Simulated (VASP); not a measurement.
# EuAgSeF (P4/nmm) in VASP: notebook

Runs on EuAgSeF. Level: RPBE. Tasks: single point.

Everything below comes from runs of VASP 6.6.1. Logs are shortened: lines on timing, memory, paths and dates and some standing lists are left out, and cuts for length are marked.

### 1 The structure

The structure is tetragonal, space group P4/nmm (No. 129). The conventional cell has a = 4.154 Å, b = 4.154 Å, c = 9.218 Å, α = 90.00°, β = 90.00°, γ = 90.00°. Eu (site symmetry 4mm) has 4 F at 2.51 Å as nearest neighbours. Around Ag (site symmetry -4m2) lie 4 Se at 2.76 Å and 4 Ag at 2.94 Å. Se (site symmetry 4mm) is surrounded by 4 Ag at 2.76 Å. F (site symmetry -4m2) is surrounded by 4 Eu at 2.51 Å.

### 2 Single point, RPBE, collinear spin, ferromagnetic start

File INCAR:

```
SYSTEM = EuAgSeF
PREC = Accurate ; ENCUT = 520
EDIFF = 1E-7 ; ISMEAR = 0
SIGMA = 0.02 ; LREAL = .FALSE.
LASPH = .TRUE. ; NELM = 120
ALGO = Normal ; ISIF = 2
LWAVE = .FALSE. ; LCHARG = .FALSE.
ISPIN = 2 ; MAGMOM = 7 7 0 0 0 0 0 0
LORBIT = 11 ; LMAXMIX = 6
GGA = RP
```

File KPOINTS:

```
regular mesh
0
G
  7 7 3
  0 0 0
```

File POSCAR:

```
EuAgSeF
4.1543
    0.999992778567      0.000000000000      0.000000000000
    0.000000000000      0.999992778567      0.000000000000
    0.000000000000      0.000000000000      2.218977926486
Eu Ag Se F
2 2 2 2
Direct
    0.0000000000      0.5000000000      0.6524200000
    0.5000000000      0.0000000000      0.3475800000
    0.5000000000      0.5000000000      0.0000000000
    0.0000000000      0.0000000000      0.0000000000
    0.5000000000      0.0000000000      0.8032000000
    0.0000000000      0.5000000000      0.1968000000
    0.5000000000      0.5000000000      0.5000000000
    0.0000000000      0.0000000000      0.5000000000
```

Potentials or basis: VASP PAW PBE potentials, release 64 (Eu, Ag, Se, F).

Launch:

```bash
$ cat potpaw_PBE.64/Eu/POTCAR potpaw_PBE.64/Ag/POTCAR potpaw_PBE.64/Se/POTCAR potpaw_PBE.64/F/POTCAR > POTCAR
$ mpirun -np 1 vasp_std > vasp.out
```

OUTCAR:

```text
SYSTEM = EuAgSeF
   PREC = Accurate
   ENCUT = 520
   EDIFF = 1E-7
   ISMEAR = 0
   LREAL = .FALSE.
   LASPH = .TRUE.
   NELM = 120
   ISIF = 2
   ISPIN = 2
   LORBIT = 11
   GGA = RP

 ion  position               nearest neighbor table
   1  0.000  0.500  0.652-   7 2.51   8 2.51   8 2.51   7 2.51
   2  0.500  0.000  0.348-   7 2.51   8 2.51   7 2.51   8 2.51
   3  0.500  0.500  0.000-   5 2.76   6 2.76   5 2.76   6 2.76   4 2.94   4 2.94   4 2.94   4 2.94

   4  0.000  0.000  0.000-   5 2.76   6 2.76   6 2.76   5 2.76   3 2.94   3 2.94   3 2.94   3 2.94

   5  0.500  0.000  0.803-   3 2.76   4 2.76   3 2.76   4 2.76
   6  0.000  0.500  0.197-   3 2.76   4 2.76   4 2.76   3 2.76
   7  0.500  0.500  0.500-   1 2.51   2 2.51   2 2.51   1 2.51
   8  0.000  0.000  0.500-   1 2.51   2 2.51   1 2.51   2 2.51

  LATTYP: Found a simple tetragonal cell.
 ALAT       =     4.1542700000
 C/A-ratio  =     2.2189939508

  Lattice vectors:

 A1 = (   4.1542700000,   0.0000000000,   0.0000000000)
 A2 = (   0.0000000000,   4.1542700000,   0.0000000000)
 A3 = (   0.0000000000,   0.0000000000,   9.2183000000)

Analysis of symmetry for initial positions (statically):
=====================================================================
 Subroutine PRICEL returns:
 Original cell was already a primitive cell.

 Routine SETGRP: Setting up the symmetry group for a
 simple tetragonal supercell.

 Subroutine GETGRP returns: Found 16 space group operations
 (whereof  8 operations were pure point group operations)
 out of a pool of 16 trial point group operations.

The static configuration has the point symmetry D_2d.
 The point group associated with its full space group is D_4h.

Analysis of symmetry for dynamics (positions and initial velocities):
=====================================================================
 Subroutine PRICEL returns:
 Original cell was already a primitive cell.

 Routine SETGRP: Setting up the symmetry group for a
 simple tetragonal supercell.

 Subroutine GETGRP returns: Found 16 space group operations
 (whereof  8 operations were pure point group operations)
 out of a pool of 16 trial point group operations.

The dynamic configuration has the point symmetry D_2d.
 The point group associated with its full space group is D_4h.

Analysis of structural, dynamic, and magnetic symmetry:
=====================================================================
 Subroutine PRICEL returns:
 Original cell was already a primitive cell.

 Routine SETGRP: Setting up the symmetry group for a
 simple tetragonal supercell.

 Subroutine GETGRP returns: Found 16 space group operations
 (whereof  8 operations were pure point group operations)
 out of a pool of 16 trial point group operations.

The overall configuration has the point symmetry D_2d.
 The point group associated with its full space group is D_4h.

 Subroutine INISYM returns: Found 16 space group operations
 (whereof  8 operations are pure point group operations),
 and found     1 'primitive' translations

----------------------------------------------------------------------------------------

                                     Primitive cell

  volume of cell :     159.0890

  direct lattice vectors                    reciprocal lattice vectors
     4.154270000  0.000000000  0.000000000     0.240716179  0.000000000  0.000000000
     0.000000000  4.154270000  0.000000000     0.000000000  0.240716179  0.000000000
     0.000000000  0.000000000  9.218300000     0.000000000  0.000000000  0.108479872

  length of vectors
     4.154270000  4.154270000  9.218300000     0.240716179  0.240716179  0.108479872

  position of ions in fractional coordinates (direct lattice)
[... 67 lines left out ...]
  0.428571  0.428571  0.333333      8.000000
   k-points           NKPTS =     20   k-points in BZ     NKDIM =     20   number of bands    NBANDS=     56
   number of dos      NEDOS =    301   number of ions     NIONS =      8
   total plane-waves  NPLWV =  71680
   dimension x,y,z NGX =    32 NGY =   32 NGZ =   70
   dimension x,y,z NGXF=    64 NGYF=   64 NGZF=  140
   ions per type =               2   2   2   2
   NGX,Y,Z   is equivalent  to a cutoff of  12.81, 12.81, 12.62 a.u.
   NGXF,Y,Z  is equivalent  to a cutoff of  25.61, 25.61, 25.25 a.u.
 SYSTEM =  EuAgSeF
   PREC   = accura    normal or accurate (medium, high low for compatibility)
   ISTART =      0    job   : 0-new  1-cont  2-samecut
   ICHARG =      2    charge: 1-file 2-atom 10-const
   ISPIN  =      2    spin polarized calculation?
   LNONCOLLINEAR =      F non collinear calculations
   LSORBIT =      F    spin-orbit coupling
   LASPH  =      T    aspherical Exc in radial PAW
   ENCUT  =  520.0 eV  38.22 Ry    6.18 a.u.   7.72  7.72 17.14*2*pi/ulx,y,z
   NELM   =    120;   NELMIN=  2; NELMDL= -5     # of ELM steps
   EDIFF  = 0.1E-06   stopping-criterion for ELM
   LREAL  =      F    real-space projection
   EDIFFG = 0.1E-05   stopping-criterion for IOM
   NSW    =      0    number of steps for IOM
   IBRION =     -1    ionic relax: 0-MD 1-quasi-New 2-CG
   NFREE  =      0    steps in history (QN), initial steepest desc. (CG)
   ISIF   =      2    stress and relaxation
   ISYM   =      2    0-nonsym 1-usesym 2-fastsym
   POTIM  = 0.5000    time-step for ionic-motion
   TEBEG  =    0.0;   TEEND  =   0.0 temperature during run
   PSTRESS=    0.0 pullay stress
   NELECT =      82.0000    total number of electrons
   NUPDOWN=      -1.0000    fix difference up-down
   EMIN   =  10.00;   EMAX   =-10.00  energy-range for DOS
   EFERMI =   0.00;   METHOD = LEGACY
   ISMEAR =     0;   SIGMA  =   0.02  broadening in eV -4-tet -1-fermi 0-gaus
   EFERMI_NEDOS =   21; number of points for ismear=-14 and -15
   IALGO  =     38    algorithm
   IMIX   =      4    mixing-type and parameters
     AMIX     =   0.40;   BMIX     =  1.00
     AMIX_MAG =   1.60;   BMIX_MAG =  1.00
  volume/ion in A,a.u.               =      19.89       134.20
  Fermi-wavevector in a.u.,A,eV,Ry     =   1.312601  2.480456 23.441764  1.722921
  Thomas-Fermi vector in A             =   2.442982
   LORBIT       =     11    0 simple, 1 ext, 2 COOP (PROOUT), +10 PAW based schemes
   GGA     = RP    functional components
   LHFCALC =     F    Hartree Fock is set to
   AEXX    =    0.0000 exact exchange contribution
   IVDW    =     0    specifies the selected vdW correction
   LEPSILON=     F    determine dielectric tensor
   LRPA    =     F    only Hartree local field effects (RPA)
 spin polarized calculation
 Gauss-broadening in eV      SIGMA  =   0.02
  energy-cutoff  :      520.00
  volume of cell :      159.09
 maximum number of plane-waves:      4304
 NGX is ok and might be reduce to    32
   NGX = 15   NGY = 15   NGZ = 35

 number of electron      82.0000017 magnetization      13.9727019

 Free energy of the ion-electron system (eV)
  ---------------------------------------------------
  ext. energy  EPLUGINS =         0.00000000
  ---------------------------------------------------
  free energy    TOTEN  =       -51.89904712 eV

  energy without entropy =      -51.89795771  energy(sigma->0) =      -51.89850241

 E-fermi :   5.7149     XC(G=0): -10.1815

 val. band max:        5.7147297181   @ k =   0.0000   0.0000   0.3333
 cond. band min:       5.7680415420   @ k =   0.1429   0.0000   0.0000
 fundamental gap:      0.0533118239
 Fermi energy:         5.7148752696

 spin component 1

 k-point     1 :       0.0000    0.0000    0.0000
  band No.  band energies     occupation
      1     -35.9792      1.00000
      2     -35.9577      1.00000
      3     -20.0748      1.00000
      4     -19.6562      1.00000
      5     -14.8247      1.00000
      6     -14.8247      1.00000
[... 1109 lines left out ...]
     52       8.2307      0.00000
     53       8.9461      0.00000
 Fermi energy:         5.7148752696

 spin component 2

 k-point     1 :       0.0000    0.0000    0.0000
  band No.  band energies     occupation
      1     -32.8144      1.00000
      2     -32.7807      1.00000
      3     -20.0270      1.00000
      4     -19.6794      1.00000
      5     -12.5934      1.00000
      6     -12.5934      1.00000
[... 1109 lines left out ...]
     52      10.5568      0.00000
     53      10.5575      0.00000
 [bands above 53 left out]

------------------------ aborting loop because EDIFF is reached ----------------------------------------

  FORCE on cell =-STRESS in cart. coord.  units (eV):
  Direction    XX          YY          ZZ          XY          YZ          ZX
  --------------------------------------------------------------------------------------
  -------------------------------------------------------------------------------------
  Total        4.1018861      4.1018861      4.6855635      0.0000000      0.0000000      0.0000000
  in kB       41.3098771     41.3098771     47.1880615      0.0000000      0.0000000      0.0000000
  external PRESSURE =      43.2692719 kB  Pullay stress =       0.0000000 kB

 VOLUME and BASIS-vectors are now :
 -----------------------------------------------------------------------------
  energy-cutoff  :      520.00
  volume of cell :      159.09
      direct lattice vectors                 reciprocal lattice vectors
     4.154270000  0.000000000  0.000000000     0.240716179  0.000000000  0.000000000
     0.000000000  4.154270000  0.000000000     0.000000000  0.240716179  0.000000000
     0.000000000  0.000000000  9.218300000     0.000000000  0.000000000  0.108479872

 POSITION                                       TOTAL-FORCE (eV/Angst)
 -----------------------------------------------------------------------------------
      0.00000      2.07714      6.01420        -0.000000      0.000000      0.468968
      2.07714      0.00000      3.20410        -0.000000     -0.000000     -0.468968
      2.07714      2.07714      0.00000         0.000000      0.000000     -0.000000
      0.00000      0.00000      0.00000        -0.000000     -0.000000     -0.000000
      2.07714      0.00000      7.40414        -0.000000     -0.000000     -0.529365
      0.00000      2.07714      1.81416        -0.000000      0.000000      0.529365
      2.07714      2.07714      4.60915        -0.000000      0.000000     -0.000000
      0.00000      0.00000      4.60915         0.000000     -0.000000     -0.000000
 -----------------------------------------------------------------------------------
    total drift:                                0.000000     -0.000000      0.000000

  FREE ENERGIE OF THE ION-ELECTRON SYSTEM (eV)
  ---------------------------------------------------
  free  energy   TOTEN  =       -51.8990471234 eV

  energy  without entropy=      -51.8979577066  energy(sigma->0) =      -51.89850241

 total charge

# of ion       s       p       d       f       tot
--------------------------------------------------
    1        2.023   5.799   0.222   6.757  14.802
    2        2.023   5.799   0.222   6.757  14.802
    3        0.332   0.275   9.247   0.000   9.855
    4        0.332   0.275   9.247   0.000   9.855
    5        1.441   2.384   0.029   0.000   3.854
    6        1.441   2.384   0.029   0.000   3.854
    7        1.740   4.380   0.000   0.000   6.120
    8        1.740   4.380   0.000   0.000   6.120
--------------------------------------------------
tot         11.074  25.676  18.998  13.514  69.262

 magnetization (x)

# of ion       s       p       d       f       tot
--------------------------------------------------
    1       -0.017  -0.124   0.044   6.721   6.625
    2       -0.017  -0.124   0.044   6.721   6.625
    3        0.008   0.002  -0.003   0.000   0.008
    4        0.008   0.002  -0.003   0.000   0.008
    5        0.003  -0.019   0.003   0.000  -0.012
    6        0.003  -0.019   0.003   0.000  -0.012
    7       -0.000  -0.013   0.000   0.000  -0.013
    8       -0.000  -0.013   0.000   0.000  -0.013
--------------------------------------------------
tot         -0.010  -0.307   0.090  13.441  13.213
```

It took 8 min on 1 thread of Intel Xeon Platinum 8559C (Emerald Rapids), shared host; peak memory 0.5 GiB.

Results:

* Free energy: -51.8990 eV
* Pressure: 4.3 GPa
* Largest force: 0.529 eV/Å
* Band gap on the k mesh: none (metal or under the smearing width)
* Net moment: 13.97 μB per cell
* Site moments: Eu +6.62; Ag +0.01; Se -0.01; F -0.01 μB
* Valence electrons inside the program's atomic spheres: Eu 14.80; Ag 9.86; Se 3.85; F 6.12

Forces on the atoms (eV/Å):
```
Eu   0.000  0.000  0.469
Eu   0.000  0.000 -0.469
Ag   0.000  0.000  0.000
Ag   0.000  0.000  0.000
Se   0.000  0.000 -0.529
Se   0.000  0.000  0.529
F    0.000  0.000  0.000
F    0.000  0.000  0.000
```

Caveat: the PAW data sets were made with another functional, which shifts forces and pressure a little; spin-orbit coupling is left out, which moves the levels of the heavy elements; without U or exact exchange the f levels are misplaced, which can close gaps and shift moments and volumes. With open d or f shells a metallic result of RPBE can be an artefact of self-interaction; +U or a hybrid may open a gap.

(Continued in part 2 of 2.)
